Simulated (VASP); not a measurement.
# HfBe2: cell size and functional, part 2 of 2

Aim: relax HfBe2 at several levels of theory and compare the cells. The starting structure is a computed structure from the Materials Project. The first relaxation on each setting starts from this cell expanded by 3 % in volume.

VASP 6.6.1.

Results so far: PBEsol 12.83 Å³ an atom; LDA 12.50 Å³ an atom; PBE 13.12 Å³ an atom; PBEsol + D3(BJ) 12.40 Å³ an atom.

**6. Relaxation with r2SCAN**

Level of this step: r2SCAN; plane waves and PAW (Hf_pv, Be) (VASP).

r2SCAN adds the kinetic-energy density, costs more than a GGA and is run with LASPH. This run starts from the cell of an earlier relaxation, which isn't shown; the restart sets up the plane waves anew.

Input file INCAR:

```
SYSTEM = HfBe2
PREC = Accurate
ENCUT = 450
EDIFF = 1E-06
NELM = 100
ISMEAR = 1
SIGMA = 0.15
LREAL = .FALSE.
ALGO = Normal
METAGGA = R2SCAN
LASPH = .TRUE.
NBANDS = 13
LORBIT = 11
LWAVE = .FALSE.
LCHARG = .FALSE.
KPAR = 4
IBRION = 2
NSW = 50
ISIF = 3
EDIFFG = -0.006
```

Input file POSCAR:

```
HfBe2
1.0
    3.7773533988      0.0000000000      0.0000000000
   -1.8886766993      3.2712840023      0.0000000000
    0.0000000000      0.0000000000      3.1646220385
Hf Be
1 2
Direct
    0.0000000000      0.0000000000      0.0000000000
    0.6666666667      0.3333333333      0.5000000000
    0.3333333333      0.6666666667      0.5000000000
```

Input file KPOINTS:

```
Automatic mesh
0
Gamma
12 12 12
0 0 0
```

PAW data sets: Hf_pv and Be (PBE family, release 64).

The run is started by

```console
$ mpirun -np 4 vasp_std
```

The program printed:

```text
[banner, memory and clock lines left out]
running    4 mpi-ranks, on    1 nodes
[...]
[... a notice as in an earlier step ...]

 LDA part: xc-table for (None), standard interpolation
 POSCAR, INCAR and KPOINTS ok, starting setup
[...]
entering main loop
       N       E                     dE             d eps       ncg     rms          rms(c)
DAV:   1    -0.208837722609E+02   -0.20884E+02   -0.66958E+03  3466   0.893E+02
DAV:   2    -0.573600645204E+02   -0.36476E+02   -0.34511E+02  4394   0.186E+02
DAV:   3    -0.585662217370E+02   -0.12062E+01   -0.11908E+01  4696   0.254E+01
DAV:   4    -0.585792043928E+02   -0.12983E-01   -0.12977E-01  4113   0.319E+00
[...]
DAV:  12    -0.544227183606E+02   -0.37450E-05   -0.52549E-06  4298   0.168E-02    0.119E-02
DAV:  13    -0.544227156309E+02    0.27297E-05   -0.53844E-07  2469   0.660E-03    0.121E-02
DAV:  14    -0.544227166256E+02   -0.99466E-06   -0.59329E-08  1999   0.210E-03
   1 F= -.54422717E+02 E0= -.54422521E+02  d E =-.544227E+02
[...]
reached required accuracy - stopping structural energy minimisation
```

Run time: 25 s. Hardware: 4 MPI ranks of Intel Xeon 6975P-C (Granite Rapids), shared host; peak memory 0.74 GiB; 96 s of CPU time.

OUTCAR, selected parts (step 6):

```text
  Total       -0.0012642     -0.0012642     -0.0089148     -0.0000000     -0.0000000      0.0000000
  in kB       -0.0517963     -0.0517963     -0.3652539     -0.0000000     -0.0000000      0.0000000
  external PRESSURE =      -0.1562822 kB  Pullay stress =       0.0000000 kB

 POSITION                                       TOTAL-FORCE (eV/Angst)
 -----------------------------------------------------------------------------------
      0.00000      0.00000      0.00000         0.000000      0.000000     -0.000000
      1.88868      1.09043      1.58231         0.000000     -0.000000      0.000000
     -0.00000      2.18086      1.58231        -0.000000      0.000000     -0.000000
 -----------------------------------------------------------------------------------
    total drift:                               -0.000000      0.000000      0.000000

  FREE ENERGIE OF THE ION-ELECTRON SYSTEM (eV)
  ---------------------------------------------------
  free  energy   TOTEN  =       -54.4227166256 eV

  energy  without entropy=      -54.4221282974  energy(sigma->0) =      -54.42252052

[... 2 parts as in an earlier step ...]

[... 2 further parts left out ...]
[key lines of the parts left out:]
E-fermi :   4.4996
```

With r2SCAN the relaxed cell holds 13.035 Å³ an atom, -0.28 % against the starting cell, with a = 3.777 Å and c = 3.165 Å. That is +1.56 % from PBEsol.

**7. Relaxation with r2SCAN + rVV10**

rVV10 adds a nonlocal correlation energy for dispersion. This run starts from the cell of an earlier relaxation, which isn't shown; the restart sets up the plane waves anew.

INCAR: that of step 6 with these lines changed.

```diff
@@ -10,2 +10,6 @@
 METAGGA = R2SCAN
+LUSE_VDW = .TRUE.
+IVDW_NL = 2
+BPARAM = 11.95
+CPARAM = 0.0093
 LASPH = .TRUE.
```

Input file POSCAR:

```
HfBe2
1.0
    3.7734860751      0.0000000000      0.0000000000
   -1.8867430374      3.2679348018      0.0000000000
    0.0000000000      0.0000000000      3.1609308505
Hf Be
1 2
Direct
    0.0000000000      0.0000000000      0.0000000000
    0.6666666667      0.3333333333      0.5000000000
    0.3333333333      0.6666666667      0.5000000000
```

KPOINTS is that of step 6.

The run is started by

```console
$ mpirun -np 4 vasp_std
```

The program printed:

```text
[banner, memory and clock lines left out]
running    4 mpi-ranks, on    1 nodes
[...]
|                                                                             |
|               ----> ADVICE to this user running VASP <----                  |
|                                                                             |
|     You have switched on vdW-DFT.                                           |
|     This routine was written and supplied by Jiri Klimes. We recommend      |
|     that you carefully read and cite the following publications:            |
|       J. Klimes, D.R. Bowler, A. Michelides                                 |
|          J. Phys.: Cond Matt. 22 022201 (2010)                              |
|       J. Klimes, D.R. Bowler, A. Michelides                                 |
|          Phys. Rev. B. 83, 195131 (2011)                                    |
|     and references therein.                                                 |
|                                                                             |

[...]
DAV:  13    -0.542431230602E+02    0.28185E-05   -0.51914E-07  2444   0.645E-03    0.120E-02
Total rVV10 correction in eV:      0.1793082    15.5191773
Total rVV10 correction in eV:      0.1793082    15.5191773
Total rVV10 correction in eV:      0.1793082    15.5191773
Total rVV10 correction in eV:      0.1793082    15.5191773
DAV:  14    -0.542431240831E+02   -0.10229E-05   -0.58194E-08  2029   0.208E-03    0.641E-04
Total rVV10 correction in eV:      0.1793082    15.5191773
Total rVV10 correction in eV:      0.1793082    15.5191773
Total rVV10 correction in eV:      0.1793082    15.5191773
Total rVV10 correction in eV:      0.1793082    15.5191773
DAV:  15    -0.542431239971E+02    0.85963E-07   -0.66757E-09  1889   0.702E-04
Total rVV10 correction in eV:      0.1793080    15.5191773
Total rVV10 correction in eV:      0.1793080    15.5191773
Total rVV10 correction in eV:      0.1793080    15.5191773
Total rVV10 correction in eV:      0.1793080    15.5191773
Total rVV10 correction in eV:      0.1793081    15.5191773
Total rVV10 correction in eV:      0.1793081    15.5191773
Total rVV10 correction in eV:      0.1793081    15.5191773
Total rVV10 correction in eV:      0.1793081    15.5191773
   1 F= -.54243124E+02 E0= -.54242930E+02  d E =-.542431E+02
[...]
reached required accuracy - stopping structural energy minimisation
```

It took 43 s on 4 MPI ranks; peak memory 1.1 GiB.

Parts of OUTCAR (step 7):

```text
  Total       -0.0012208     -0.0012208     -0.0103810     -0.0000000      0.0000000     -0.0000000
  in kB       -0.0501800     -0.0501800     -0.4266944     -0.0000000      0.0000000     -0.0000000
  external PRESSURE =      -0.1756848 kB  Pullay stress =       0.0000000 kB

 POSITION                                       TOTAL-FORCE (eV/Angst)
 -----------------------------------------------------------------------------------
      0.00000      0.00000      0.00000         0.000000      0.000000      0.000000
      1.88674      1.08931      1.58047         0.000000      0.000000      0.000000
     -0.00000      2.17862      1.58047        -0.000000     -0.000000      0.000000
 -----------------------------------------------------------------------------------
    total drift:                               -0.000000      0.000000      0.000000

  FREE ENERGIE OF THE ION-ELECTRON SYSTEM (eV)
  ---------------------------------------------------
  free  energy   TOTEN  =       -54.2431239971 eV

  energy  without entropy=      -54.2425423011  energy(sigma->0) =      -54.24293010

[... 2 parts as in an earlier step ...]

[... 2 further parts left out ...]
[key lines of the parts left out:]
E-fermi :   4.5104
```

With r2SCAN + rVV10 the relaxed cell holds 12.993 Å³ an atom, -0.60 % against the starting cell, with a = 3.773 Å and c = 3.161 Å. That is +1.24 % from PBEsol.

**8. Comparison**

```csv
level,volume (Å³/atom),against the starting cell (%),a (Å),c (Å),pressure left (GPa),core minutes
PBEsol,12.834,-1.82,3.7604,3.1441,0.02,1.96
LDA,12.501,-4.36,3.7243,3.1223,0.0,2.17
PBE,13.12,0.37,3.7801,3.1806,-0.05,1.92
PBEsol + D3(BJ),12.401,-5.13,3.7147,3.1132,0.02,2.25
r2SCAN,13.035,-0.28,3.7774,3.1646,-0.02,5.6
r2SCAN + rVV10,12.993,-0.6,3.7735,3.1609,-0.02,9.73
```

Core minutes are wall time times ranks, summed over the relaxations behind a row (those for a bulk modulus apart), on shared hosts.

**9. Results**

```json
{
  "volume, PBEsol": "12.83 Å³/atom",
  "volume, LDA": "12.50 Å³/atom",
  "volume, PBE": "13.12 Å³/atom",
  "volume, PBEsol + D3(BJ)": "12.40 Å³/atom",
  "volume, r2SCAN": "13.03 Å³/atom",
  "volume, r2SCAN + rVV10": "12.99 Å³/atom"
}
```

What this shows: Across 6 levels the volume of HfBe2 spans 5.8 %, from 12.40 Å³ an atom (PBEsol + D3(BJ)) to 13.12 Å³ (PBE). Adding D3(BJ) to PBEsol changes the volume by -3.4 %. Adding rVV10 to r2SCAN changes the volume by -0.3 %. Spin-orbit coupling is left out of all runs, which can matter with elements this heavy. All runs keep the symmetry of the start, so they can't find a distortion of lower symmetry. Further runs on this material are not shown.

[Lines on the potential files, build, host, timing and source positions are cut from VASP's logs without a mark.]

[Logs are printed without paths, hosts, clocks, repeated set-up lines and the standing remarks that a program may print on its own settings, such as how far it seeks lower states.]

[Hosts, paths, dates, database ids (printed as entryN), source tags and the programs' standing remarks are cut or masked in the printed files.]
